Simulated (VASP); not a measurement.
# Gap of Cu2O (Cuprite), level by level

Which functional reproduces the measured band gap of Cu2O (Cuprite), and what does it cost? The levels: LDA, PBEsol, PBE, r2SCAN, TB-mBJ, BLYP, AM05, HSE06, r2SCAN-EpsX and r2SCAN0. The start is a cell from a database of measured crystal structures.

Calculated with VASP 6.6.1; LDA; plane waves and PAW (Cu, O), in the first sound run; inputs show where later runs differ.

Experimental background.

For Cu2O, cuprite (literature value for bulk), “Importance of surface oxygen vacancies for ultrafast hot carrier relaxation and transport in Cu2O” (2021, arxiv:2103.03167) quotes earlier work: band gap (direct band gap, experimental column) 2.17 eV.

Report form: the programs' logs are mostly left out.

The database entry behind the starting cell differs from later determinations by our own check (0.1 to 0.3 % short, probably kX units), so it need not match the best structure at ambient conditions.

### Step 1. The starting structure

The structure is cubic, space group Pn-3m (No. 224). Conventional cell: a = 4.260 Å, b = 4.260 Å, c = 4.260 Å, α = 90.00°, β = 90.00°, γ = 90.00°. Nearest to Cu lie 2 O at 1.84 Å. Nearest to O lie 4 Cu at 1.84 Å. Farther neighbours and most contacts between anions are not listed.

Coordinates:

```cif
data_structure
_symmetry_space_group_name_H-M 'Pn-3m:1'
_symmetry_Int_Tables_number 224
_cell_length_a 4.2600
_cell_length_b 4.2600
_cell_length_c 4.2600
_cell_angle_alpha 90.000
_cell_angle_beta 90.000
_cell_angle_gamma 90.000
_cell_volume 77.31
loop_
_atom_site_label
_atom_site_type_symbol
_atom_site_symmetry_multiplicity
_atom_site_Wyckoff_symbol
_atom_site_fract_x
_atom_site_fract_y
_atom_site_fract_z
_atom_site_occupancy
Cu1 Cu 4 b 0.25000 0.25000 0.25000 1
O1 O 2 a 0.00000 0.00000 0.00000 1
```

### Step 2. Bands with LDA

The mesh alone shows little of the dispersion and can miss band extrema, so KPOINTS_OPT adds a path through the symmetry points after the self-consistent cycle. LDA, the lowest rung, knows the local density alone.

Contents of INCAR:

```
SYSTEM = Cu2O
PREC = Accurate
ENCUT = 520
EDIFF = 1E-06
NELM = 100
ISMEAR = 0
SIGMA = 0.02
LREAL = .FALSE.
ALGO = Normal
GGA = CA
NBANDS = 44
LASPH = .TRUE.
LORBIT = 11
LWAVE = .FALSE.
LCHARG = .FALSE.
KPAR = 2
NCORE = 4
```

Contents of POSCAR:

```
Cu2O
1.0
    4.2600000000      0.0000000000      0.0000000000
    0.0000000000      4.2600000000      0.0000000000
    0.0000000000      0.0000000000      4.2600000000
Cu O
4 2
Direct
    0.2500000000      0.2500000000      0.2500000000
    0.2500000000      0.7500000000      0.7500000000
    0.7500000000      0.7500000000      0.2500000000
    0.7500000000      0.2500000000      0.7500000000
    0.0000000000      0.0000000000      0.0000000000
    0.5000000000      0.5000000000      0.5000000000
```

Contents of KPOINTS:

```
Automatic mesh
0
Gamma
3 3 3
0 0 0
```

Contents of KPOINTS_OPT:

```
Line mode
16
Line-mode
Reciprocal
  0.00000000   0.00000000   0.00000000 GAMMA
  0.00000000   0.50000000   0.00000000 X

  0.00000000   0.50000000   0.00000000 X
  0.50000000   0.50000000   0.00000000 M

  0.50000000   0.50000000   0.00000000 M
  0.00000000   0.00000000   0.00000000 GAMMA

  0.00000000   0.00000000   0.00000000 GAMMA
  0.50000000   0.50000000   0.50000000 R

  0.50000000   0.50000000   0.50000000 R
  0.00000000   0.50000000   0.00000000 X

  0.50000000   0.50000000   0.00000000 M
  0.50000000   0.50000000   0.50000000 R
```

PAW data sets: Cu and O (PBE family, release 64).

Command:

```console
$ mpirun -np 8 vasp_std
```

Wall time 38 s (8 MPI ranks of Intel Xeon Platinum 8488C (Sapphire Rapids), shared host); peak memory 1 GiB.

The PAW data sets were made with PBE, though LDA sets exist; this is a small mismatch. At this level the cell is under a tension of 6.8 GPa, so at these settings it is away from equilibrium.

Numbers from this step:

| Property | Result |
| --- | --- |
| SCF cycles | 14 |
| electrons | 56 |
| bands | 44 |
| irreducible k-points | 4 |
| symmetry operations | 48 |
| free energy (TOTEN) | -32.59 eV |
| Fermi energy | 4.481 eV |
| pressure | -6.791 GPa |
| metallic | no |
| least gap on mesh and path | 0.5454 eV |
| least direct gap on mesh and path | 0.5456 eV |
| valence top at k | 0, 0, 0 |
| conduction bottom at k | 0, 0, 0 |
| least direct gap at k | 0, 0, 0 |

The electronic bands at the labelled points (eV, zero at the valence-band top; v1 is the highest filled band, c1 the lowest empty one):

```
          point     v4     v3     v2     v1    c1    c2    c3    c4
              Γ  -1.57   0.00   0.00   0.00  0.55  1.22  1.22  7.89
0.47 of the way  -1.57  -1.27  -0.13  -0.13  1.01  2.03  2.52  7.16
              X  -1.18  -1.18  -0.41  -0.41  2.27  2.27  4.21  4.21
0.53 of the way  -1.24  -1.24  -0.56  -0.56  2.22  2.22  3.88  3.88
              M  -1.20  -1.20  -0.67  -0.67  1.91  1.91  3.85  3.85
0.53 of the way  -1.52  -1.20  -0.55  -0.25  1.39  2.50  3.05  5.62
              Γ  -1.57   0.00   0.00   0.00  0.55  1.22  1.22  7.89
0.53 of the way  -1.44  -0.85  -0.85  -0.54  2.00  3.18  3.18  4.43
              R  -1.02  -0.57  -0.57  -0.57  2.44  2.44  2.44  4.86
0.53 of the way  -1.32  -1.10  -0.68  -0.57  2.32  2.83  3.15  4.44
              X  -1.18  -1.18  -0.41  -0.41  2.27  2.27  4.21  4.21
      jump to M  -1.20  -1.20  -0.67  -0.67  1.91  1.91  3.85  3.85
0.47 of the way  -0.98  -0.98  -0.87  -0.60  1.73  3.35  3.37  3.37
              R  -1.02  -0.57  -0.57  -0.57  2.44  2.44  2.44  4.86
```

Of the projections kept (Cu, O), the largest for each band there; the rest of the weight can lie on other orbitals:

| point | v4 | v3 | v2 | v1 | c1 | c2 | c3 | c4 |
| --- | --- | --- | --- | --- | --- | --- | --- | --- |
| Γ | Cu 1.00 | Cu 0.86 | Cu 0.86 | Cu 0.86 | Cu 0.86 | Cu 1.00 | Cu 1.00 | Cu 0.63 |
| X | Cu 0.83 | Cu 0.83 | Cu 0.87 | Cu 0.87 | Cu 0.63 | Cu 0.63 | Cu 1.00 | Cu 1.00 |
| M | Cu 0.84 | Cu 0.84 | Cu 0.87 | Cu 0.87 | Cu 0.88 | Cu 0.88 | Cu 0.51 | Cu 0.51 |
| Γ | Cu 1.00 | Cu 0.86 | Cu 0.86 | Cu 0.86 | Cu 0.86 | Cu 1.00 | Cu 1.00 | Cu 0.63 |
| R | Cu 0.97 | Cu 0.92 | Cu 0.92 | Cu 0.92 | Cu 0.55 | Cu 0.55 | Cu 0.55 | Cu 0.63 |
| X | Cu 0.83 | Cu 0.83 | Cu 0.87 | Cu 0.87 | Cu 0.63 | Cu 0.63 | Cu 1.00 | Cu 1.00 |

The gap is 0.55 eV, direct at Γ. The direct gap lies -1.62 eV from the measured 2.17 eV.

### Step 3. Bands with PBEsol

This step: PBEsol; plane waves and PAW (Cu, O) (VASP 6.6.1).

PBEsol restores the gradient expansion of exchange and is tuned for the cells of solids.

INCAR: that of step 2 with these lines changed.

```diff
@@ -9,3 +9,3 @@
 ALGO = Normal
-GGA = CA
+GGA = PS
 NBANDS = 44
```

POSCAR is that of step 2.

KPOINTS is that of step 2.

KPOINTS_OPT is that of step 2.

Command:

```console
$ mpirun -np 8 vasp_std
```

Wall time 43 s (8 MPI ranks); peak memory 1.1 GiB.

The PAW data sets were made with PBE, which is usual practice but a small mismatch for other functionals. At this level the cell is under a tension of 2.1 GPa, so at these settings it is away from equilibrium.

Numbers from this step:

```yaml
free_energy_toten: -29.92 eV
fermi_energy: 4.805 eV
pressure: -2.065 GPa
least_gap_on_mesh_and_path: 0.5040 eV
least_direct_gap_on_mesh_and_path: 0.5042 eV
```

The electronic bands at the labelled points (eV, zero at the valence-band top; v1 is the highest filled band, c1 the lowest empty one):

```csv
point,v4,v3,v2,v1,c1,c2,c3,c4
Γ,-1.57,0.00,0.00,0.00,0.50,1.17,1.17,7.90
0.47 of the way,-1.57,-1.29,-0.13,-0.13,0.97,1.98,2.49,7.13
X,-1.19,-1.19,-0.40,-0.40,2.24,2.24,4.17,4.17
0.53 of the way,-1.24,-1.24,-0.56,-0.56,2.18,2.18,3.85,3.85
M,-1.21,-1.21,-0.66,-0.66,1.86,1.86,3.83,3.83
0.53 of the way,-1.52,-1.21,-0.56,-0.25,1.34,2.46,3.03,5.60
Γ,-1.57,0.00,0.00,0.00,0.50,1.17,1.17,7.90
0.53 of the way,-1.44,-0.86,-0.86,-0.54,1.96,3.15,3.15,4.39
R,-1.01,-0.57,-0.57,-0.57,2.40,2.40,2.40,4.86
0.53 of the way,-1.32,-1.11,-0.67,-0.57,2.28,2.80,3.11,4.42
X,-1.19,-1.19,-0.40,-0.40,2.24,2.24,4.17,4.17
jump to M,-1.21,-1.21,-0.66,-0.66,1.86,1.86,3.83,3.83
0.47 of the way,-0.99,-0.99,-0.86,-0.60,1.68,3.32,3.33,3.33
R,-1.01,-0.57,-0.57,-0.57,2.40,2.40,2.40,4.86
```

Of the projections kept (Cu, O), the largest for each band there; the rest of the weight can lie on other orbitals:

```csv
point,v4,v3,v2,v1,c1,c2,c3,c4
Γ,Cu 1.00,Cu 0.86,Cu 0.86,Cu 0.86,Cu 0.87,Cu 1.00,Cu 1.00,Cu 0.63
X,Cu 0.84,Cu 0.84,Cu 0.87,Cu 0.87,Cu 0.64,Cu 0.64,Cu 1.00,Cu 1.00
M,Cu 0.84,Cu 0.84,Cu 0.87,Cu 0.87,Cu 0.88,Cu 0.88,Cu 0.51,Cu 0.51
Γ,Cu 1.00,Cu 0.86,Cu 0.86,Cu 0.86,Cu 0.87,Cu 1.00,Cu 1.00,Cu 0.63
R,Cu 0.97,Cu 0.92,Cu 0.92,Cu 0.92,Cu 0.54,Cu 0.54,Cu 0.54,Cu 0.63
X,Cu 0.84,Cu 0.84,Cu 0.87,Cu 0.87,Cu 0.64,Cu 0.64,Cu 1.00,Cu 1.00
```

The gap is 0.50 eV, direct at Γ. Against LDA that is -0.04 eV; the cost is about the same. The direct gap lies -1.67 eV from the measured 2.17 eV.

### Step 4. Bands with PBE

This step: PBE; plane waves and PAW (Cu, O) (VASP 6.6.1).

PBE, the usual starting point, adds the gradient of the density.

INCAR: that of step 3 with these lines changed.

```diff
@@ -9,3 +9,3 @@
 ALGO = Normal
-GGA = PS
+GGA = PE
 NBANDS = 44
```

POSCAR is that of step 3.

KPOINTS is that of step 3.

KPOINTS_OPT is that of step 3.

Command:

```console
$ mpirun -np 8 vasp_std
```

Run time: 40 s. Hardware: 8 MPI ranks; peak memory 1.1 GiB.

At this level the cell is under a pressure of 4.4 GPa, so at these settings it is away from equilibrium.

Electronic bands along the path, in eV, zero at the valence-band top; v1 is the highest filled band, c1 the lowest empty one:

```
          point     v4     v3     v2     v1    c1    c2    c3    c4
              Γ  -1.58   0.00   0.00   0.00  0.54  1.24  1.24  7.95
0.47 of the way  -1.58  -1.27  -0.13  -0.13  1.00  2.05  2.53  7.19
              X  -1.20  -1.20  -0.39  -0.39  2.27  2.27  4.23  4.23
0.53 of the way  -1.25  -1.25  -0.55  -0.55  2.22  2.22  3.90  3.90
              M  -1.21  -1.21  -0.66  -0.66  1.92  1.92  3.86  3.86
0.53 of the way  -1.53  -1.21  -0.55  -0.25  1.38  2.51  3.06  5.66
              Γ  -1.58   0.00   0.00   0.00  0.54  1.24  1.24  7.95
0.53 of the way  -1.44  -0.85  -0.85  -0.53  1.99  3.19  3.19  4.45
              R  -0.99  -0.57  -0.57  -0.57  2.46  2.46  2.46  4.89
0.53 of the way  -1.32  -1.11  -0.66  -0.57  2.32  2.83  3.17  4.47
              X  -1.20  -1.20  -0.39  -0.39  2.27  2.27  4.23  4.23
      jump to M  -1.21  -1.21  -0.66  -0.66  1.92  1.92  3.86  3.86
0.47 of the way  -0.99  -0.99  -0.84  -0.60  1.74  3.37  3.38  3.38
              R  -0.99  -0.57  -0.57  -0.57  2.46  2.46  2.46  4.89
```

Of the projections kept (Cu, O), the largest for each band there; the rest of the weight can lie on other orbitals:

```
point       v4       v3       v2       v1       c1       c2       c3       c4
    Γ  Cu 1.00  Cu 0.86  Cu 0.86  Cu 0.86  Cu 0.87  Cu 1.00  Cu 1.00  Cu 0.64
    X  Cu 0.83  Cu 0.83  Cu 0.87  Cu 0.87  Cu 0.64  Cu 0.64  Cu 1.00  Cu 1.00
    M  Cu 0.84  Cu 0.84  Cu 0.87  Cu 0.87  Cu 0.88  Cu 0.88  Cu 0.51  Cu 0.51
    Γ  Cu 1.00  Cu 0.86  Cu 0.86  Cu 0.86  Cu 0.87  Cu 1.00  Cu 1.00  Cu 0.64
    R  Cu 0.98  Cu 0.92  Cu 0.92  Cu 0.92  Cu 0.55  Cu 0.55  Cu 0.55  Cu 0.63
    X  Cu 0.83  Cu 0.83  Cu 0.87  Cu 0.87  Cu 0.64  Cu 0.64  Cu 1.00  Cu 1.00
```

The gap is 0.54 eV, direct at Γ. Against LDA that is -0.01 eV; the cost is about the same. The direct gap lies -1.63 eV from the measured 2.17 eV.

### Step 5. Bands with r2SCAN

This step: r2SCAN; plane waves and PAW (Cu, O) (VASP 6.6.1).

r2SCAN adds the kinetic-energy density, costs more than a GGA and is run with LASPH.

INCAR: that of step 4 with these lines changed.

```diff
@@ -9,5 +9,5 @@
 ALGO = Normal
-GGA = PE
+METAGGA = R2SCAN
+LASPH = .TRUE.
 NBANDS = 44
-LASPH = .TRUE.
 LORBIT = 11
```

POSCAR is that of step 4.

KPOINTS is that of step 4.

KPOINTS_OPT is that of step 4.

Command:

```console
$ mpirun -np 8 vasp_std
```

Wall time 1.9 min (8 MPI ranks); peak memory 1.1 GiB.

Electronic bands along the path, in eV, zero at the valence-band top; v1 is the highest filled band, c1 the lowest empty one:

```
          point     v4     v3     v2     v1    c1    c2    c3    c4
              Γ  -1.66   0.00   0.00   0.00  0.77  1.50  1.50  8.46
0.47 of the way  -1.66  -1.26  -0.13  -0.13  1.24  2.30  2.77  7.56
              X  -1.28  -1.28  -0.38  -0.38  2.53  2.53  4.53  4.53
0.53 of the way  -1.33  -1.33  -0.54  -0.54  2.50  2.50  4.20  4.20
              M  -1.29  -1.29  -0.66  -0.66  2.20  2.20  4.16  4.16
0.53 of the way  -1.59  -1.23  -0.55  -0.24  1.62  2.78  3.33  6.01
              Γ  -1.66   0.00   0.00   0.00  0.77  1.50  1.50  8.46
0.53 of the way  -1.47  -0.88  -0.88  -0.51  2.24  3.47  3.47  4.83
              R  -0.93  -0.60  -0.60  -0.60  2.74  2.74  2.74  5.26
0.53 of the way  -1.37  -1.17  -0.64  -0.58  2.59  3.11  3.46  4.81
              X  -1.28  -1.28  -0.38  -0.38  2.53  2.53  4.53  4.53
      jump to M  -1.29  -1.29  -0.66  -0.66  2.20  2.20  4.16  4.16
0.47 of the way  -1.03  -1.03  -0.80  -0.62  2.02  3.67  3.67  3.69
              R  -0.93  -0.60  -0.60  -0.60  2.74  2.74  2.74  5.26
```

Of the projections kept (Cu, O), the largest for each band there; the rest of the weight can lie on other orbitals:

```
point       v4       v3       v2       v1       c1       c2       c3       c4
    Γ  Cu 1.00  Cu 0.86  Cu 0.86  Cu 0.86  Cu 0.88  Cu 1.00  Cu 1.00  Cu 0.65
    X  Cu 0.84  Cu 0.84  Cu 0.88  Cu 0.88  Cu 0.66  Cu 0.66  Cu 1.00  Cu 1.00
    M  Cu 0.84  Cu 0.84  Cu 0.88  Cu 0.88  Cu 0.89  Cu 0.89  Cu 0.53  Cu 0.53
    Γ  Cu 1.00  Cu 0.86  Cu 0.86  Cu 0.86  Cu 0.88  Cu 1.00  Cu 1.00  Cu 0.65
    R  Cu 0.98  Cu 0.92  Cu 0.92  Cu 0.92  Cu 0.57  Cu 0.57  Cu 0.57  Cu 0.65
    X  Cu 0.84  Cu 0.84  Cu 0.88  Cu 0.88  Cu 0.65  Cu 0.65  Cu 1.00  Cu 1.00
```

The gap is 0.77 eV, direct at Γ. Against LDA that is +0.22 eV; this run took 2.9 times the core time. The direct gap lies -1.40 eV from the measured 2.17 eV.

### Step 6. Bands with TB-mBJ

This step: TB-mBJ; plane waves and PAW (Cu, O) (VASP 6.6.1).

TB-mBJ is a local potential fitted to gaps: it costs far less than a hybrid but gives no energy.

INCAR: that of step 5 with these lines changed.

```diff
@@ -4,3 +4,3 @@
 EDIFF = 1E-06
-NELM = 100
+NELM = 150
 ISMEAR = 0
@@ -9,3 +9,3 @@
 ALGO = Normal
-METAGGA = R2SCAN
+METAGGA = MBJ
 LASPH = .TRUE.
```

POSCAR is that of step 5.

KPOINTS is that of step 5.

KPOINTS_OPT is that of step 5.

Command:

```console
$ mpirun -np 8 vasp_std
```

Elapsed: 86 s, on 8 MPI ranks; peak memory 1.1 GiB; 9.1 min of CPU time.

This functional is a potential without an energy, so its energies, forces and stress mean nothing and are not read.

The electronic bands at the labelled points (eV, zero at the valence-band top; v1 is the highest filled band, c1 the lowest empty one):

```
          point     v4     v3     v2     v1    c1    c2    c3    c4
              Γ  -1.66   0.00   0.00   0.00  0.80  1.82  1.82  8.64
0.47 of the way  -1.71  -1.12  -0.11  -0.11  1.24  2.57  2.84  7.76
              X  -1.47  -1.47  -0.31  -0.31  2.47  2.47  4.74  4.74
0.53 of the way  -1.50  -1.50  -0.47  -0.47  2.54  2.54  4.29  4.29
              M  -1.48  -1.48  -0.59  -0.59  2.36  2.36  4.13  4.13
0.53 of the way  -1.72  -1.15  -0.49  -0.21  1.60  2.93  3.37  6.21
              Γ  -1.66   0.00   0.00   0.00  0.80  1.82  1.82  8.64
0.53 of the way  -1.55  -0.82  -0.82  -0.47  2.23  3.55  3.55  5.01
              R  -0.80  -0.56  -0.56  -0.56  2.89  2.89  2.89  5.30
0.53 of the way  -1.40  -1.28  -0.55  -0.51  2.65  3.07  3.64  4.92
              X  -1.47  -1.47  -0.31  -0.31  2.47  2.47  4.74  4.74
      jump to M  -1.48  -1.48  -0.59  -0.59  2.36  2.36  4.13  4.13
0.47 of the way  -1.06  -1.06  -0.69  -0.57  2.23  3.72  3.72  3.75
              R  -0.80  -0.56  -0.56  -0.56  2.89  2.89  2.89  5.30
```

Of the projections kept (Cu, O), the largest for each band there; the rest of the weight can lie on other orbitals:

| point | v4 | v3 | v2 | v1 | c1 | c2 | c3 | c4 |
| --- | --- | --- | --- | --- | --- | --- | --- | --- |
| Γ | Cu 1.00 | Cu 0.87 | Cu 0.87 | Cu 0.87 | Cu 0.88 | Cu 1.00 | Cu 1.00 | Cu 0.67 |
| X | Cu 0.87 | Cu 0.87 | Cu 0.88 | Cu 0.88 | Cu 0.68 | Cu 0.68 | Cu 1.00 | Cu 1.00 |
| M | Cu 0.87 | Cu 0.87 | Cu 0.89 | Cu 0.89 | Cu 0.90 | Cu 0.90 | Cu 0.56 | Cu 0.56 |
| Γ | Cu 1.00 | Cu 0.87 | Cu 0.87 | Cu 0.87 | Cu 0.88 | Cu 1.00 | Cu 1.00 | Cu 0.67 |
| R | Cu 0.98 | Cu 0.92 | Cu 0.92 | Cu 0.92 | Cu 0.62 | Cu 0.62 | Cu 0.62 | Cu 0.68 |
| X | Cu 0.87 | Cu 0.87 | Cu 0.88 | Cu 0.88 | Cu 0.68 | Cu 0.68 | Cu 1.00 | Cu 1.00 |

The gap is 0.80 eV, direct at Γ. Against LDA that is +0.25 eV; this run took 2.3 times the core time. The direct gap lies -1.37 eV from the measured 2.17 eV.

### Step 7. Bands with BLYP

This step: BLYP; plane waves and PAW (Cu, O) (VASP 6.6.1).

BLYP comes from molecular chemistry and underbinds dense solids.

Contents of INCAR:

```
SYSTEM = Cu2O
PREC = Accurate
ENCUT = 520
EDIFF = 1E-06
NELM = 100
ISMEAR = 0
SIGMA = 0.02
LREAL = .FALSE.
ALGO = Normal
GGA = B5
ALDAX = 1
AGGAX = 1
AGGAC = 1
ALDAC = 0
NBANDS = 44
LASPH = .TRUE.
LORBIT = 11
LWAVE = .FALSE.
LCHARG = .FALSE.
KPAR = 2
NCORE = 4
```

POSCAR is that of step 6.

KPOINTS is that of step 6.

KPOINTS_OPT is that of step 6.

Command:

```console
$ mpirun -np 8 vasp_std
```

The job ended after 50 s (8 MPI ranks; peak memory 1.1 GiB).

At this level the cell is under a pressure of 10.1 GPa, so at these settings it is away from equilibrium.

Electronic bands along the path, in eV, zero at the valence-band top; v1 is the highest filled band, c1 the lowest empty one:

```csv
point,v4,v3,v2,v1,c1,c2,c3,c4
Γ,-1.59,0.00,0.00,0.00,0.67,1.45,1.45,8.00
0.47 of the way,-1.58,-1.22,-0.13,-0.13,1.13,2.24,2.67,7.34
X,-1.19,-1.19,-0.39,-0.39,2.40,2.40,4.41,4.41
0.53 of the way,-1.24,-1.24,-0.55,-0.55,2.37,2.37,4.05,4.05
M,-1.21,-1.21,-0.65,-0.65,2.10,2.10,3.99,3.99
0.53 of the way,-1.52,-1.19,-0.54,-0.25,1.51,2.68,3.21,5.81
Γ,-1.59,0.00,0.00,0.00,0.67,1.45,1.45,8.00
0.53 of the way,-1.42,-0.85,-0.85,-0.51,2.12,3.35,3.35,4.62
R,-0.96,-0.58,-0.58,-0.58,2.66,2.66,2.66,4.97
0.53 of the way,-1.31,-1.11,-0.65,-0.57,2.46,2.97,3.37,4.59
X,-1.19,-1.19,-0.39,-0.39,2.40,2.40,4.41,4.41
jump to M,-1.21,-1.21,-0.65,-0.65,2.10,2.10,3.99,3.99
0.47 of the way,-0.98,-0.98,-0.82,-0.60,1.93,3.52,3.54,3.54
R,-0.96,-0.58,-0.58,-0.58,2.66,2.66,2.66,4.97
```

Of the projections kept (Cu, O), the largest for each band there; the rest of the weight can lie on other orbitals:

```csv
point,v4,v3,v2,v1,c1,c2,c3,c4
Γ,Cu 1.00,Cu 0.86,Cu 0.86,Cu 0.86,Cu 0.87,Cu 1.00,Cu 1.00,Cu 0.65
X,Cu 0.83,Cu 0.83,Cu 0.87,Cu 0.87,Cu 0.64,Cu 0.64,Cu 1.00,Cu 1.00
M,Cu 0.84,Cu 0.84,Cu 0.87,Cu 0.87,Cu 0.88,Cu 0.88,Cu 0.52,Cu 0.52
Γ,Cu 1.00,Cu 0.86,Cu 0.86,Cu 0.86,Cu 0.87,Cu 1.00,Cu 1.00,Cu 0.65
R,Cu 0.98,Cu 0.92,Cu 0.92,Cu 0.92,Cu 0.57,Cu 0.57,Cu 0.57,Cu 0.64
X,Cu 0.83,Cu 0.83,Cu 0.87,Cu 0.87,Cu 0.64,Cu 0.64,Cu 1.00,Cu 1.00
```

The gap is 0.67 eV, direct at Γ. Against LDA that is +0.12 eV; this run took 1.3 times the core time. The direct gap lies -1.50 eV from the measured 2.17 eV.

### Step 8. Bands with AM05

This step: AM05; plane waves and PAW (Cu, O) (VASP 6.6.1).

AM05 is built from the electron gas and the surface model, and does well on lattice constants.

INCAR: that of step 7 with these lines changed.

```diff
@@ -9,7 +9,3 @@
 ALGO = Normal
-GGA = B5
-ALDAX = 1
-AGGAX = 1
-AGGAC = 1
-ALDAC = 0
+GGA = AM
 NBANDS = 44
```

POSCAR is that of step 7.

KPOINTS is that of step 7.

KPOINTS_OPT is that of step 7.

Command:

```console
$ mpirun -np 8 vasp_std
```

The job ended after 44 s (8 MPI ranks; peak memory 1.1 GiB; 4.6 min of CPU time).

The electronic bands at the labelled points (eV, zero at the valence-band top; v1 is the highest filled band, c1 the lowest empty one):

```csv
point,v4,v3,v2,v1,c1,c2,c3,c4
Γ,-1.58,0.00,0.00,0.00,0.51,1.19,1.19,7.93
0.47 of the way,-1.57,-1.28,-0.13,-0.13,0.98,2.01,2.50,7.16
X,-1.19,-1.19,-0.40,-0.40,2.25,2.25,4.20,4.20
0.53 of the way,-1.24,-1.24,-0.56,-0.56,2.20,2.20,3.87,3.87
M,-1.20,-1.20,-0.66,-0.66,1.88,1.88,3.83,3.83
0.53 of the way,-1.52,-1.21,-0.55,-0.25,1.36,2.48,3.04,5.62
Γ,-1.58,0.00,0.00,0.00,0.51,1.19,1.19,7.93
0.53 of the way,-1.44,-0.85,-0.85,-0.54,1.97,3.16,3.16,4.42
R,-1.02,-0.57,-0.57,-0.57,2.42,2.42,2.42,4.87
0.53 of the way,-1.32,-1.11,-0.68,-0.57,2.30,2.81,3.14,4.44
X,-1.19,-1.19,-0.40,-0.40,2.25,2.25,4.20,4.20
jump to M,-1.20,-1.20,-0.66,-0.66,1.88,1.88,3.83,3.83
0.47 of the way,-0.98,-0.98,-0.86,-0.60,1.71,3.34,3.35,3.35
R,-1.02,-0.57,-0.57,-0.57,2.42,2.42,2.42,4.87
```

Of the projections kept (Cu, O), the largest for each band there; the rest of the weight can lie on other orbitals:

(Unchanged from step 3.)

The gap is 0.51 eV, direct at Γ. Against LDA that is -0.03 eV; the cost is about the same. The direct gap lies -1.66 eV from the measured 2.17 eV.

### Step 9. Starting orbitals for the hybrid

This step: PBE; plane waves and PAW (Cu, O) (VASP 6.6.1).

A hybrid converges badly from random orbitals, so a cheap semilocal run writes a WAVECAR on the same mesh first.

Contents of INCAR:

```
SYSTEM = Cu2O
PREC = Accurate
ENCUT = 520
EDIFF = 1E-05
NELM = 100
ISMEAR = 0
SIGMA = 0.02
LREAL = .FALSE.
ALGO = Normal
GGA = PE
NBANDS = 34
LASPH = .TRUE.
LORBIT = 11
LWAVE = .TRUE.
LCHARG = .FALSE.
KPAR = 2
NCORE = 4
```

POSCAR is that of step 8.

KPOINTS is that of step 8.

Command:

```console
$ mpirun -np 8 vasp_std
```

The job ended after 6.6 s (8 MPI ranks; peak memory 0.99 GiB).

The gap is read on the k-mesh alone, so it is an upper bound where the band edges lie off the mesh.

A gap read on the k-mesh alone can miss the band edges.

This step gave:

* bands: 34
* free energy (TOTEN): -27.22 eV
* Fermi energy: 4.891 eV
* pressure: 4.400 GPa
* gap on the k-mesh: 0.5391 eV
* least direct gap on the k-mesh: 0.5391 eV

(Part 1 of 2 ends here.)

[Lines on the potential files, build, host, timing and source positions are cut from VASP's logs without a mark.]

[Logs are printed without paths, hosts, clocks, repeated set-up lines and the standing remarks that a program may print on its own settings, such as how far it seeks lower states.]

[Hosts, paths, dates, database ids (printed as entryN), source tags and the programs' standing remarks are cut or masked in the printed files.]

[A measured line is paired with the nearest computed mode of its activity, which favours agreement.]

[In band tables of VASP the shares of atoms and orbitals are scaled to a sum of 1 inside the atoms' spheres.]
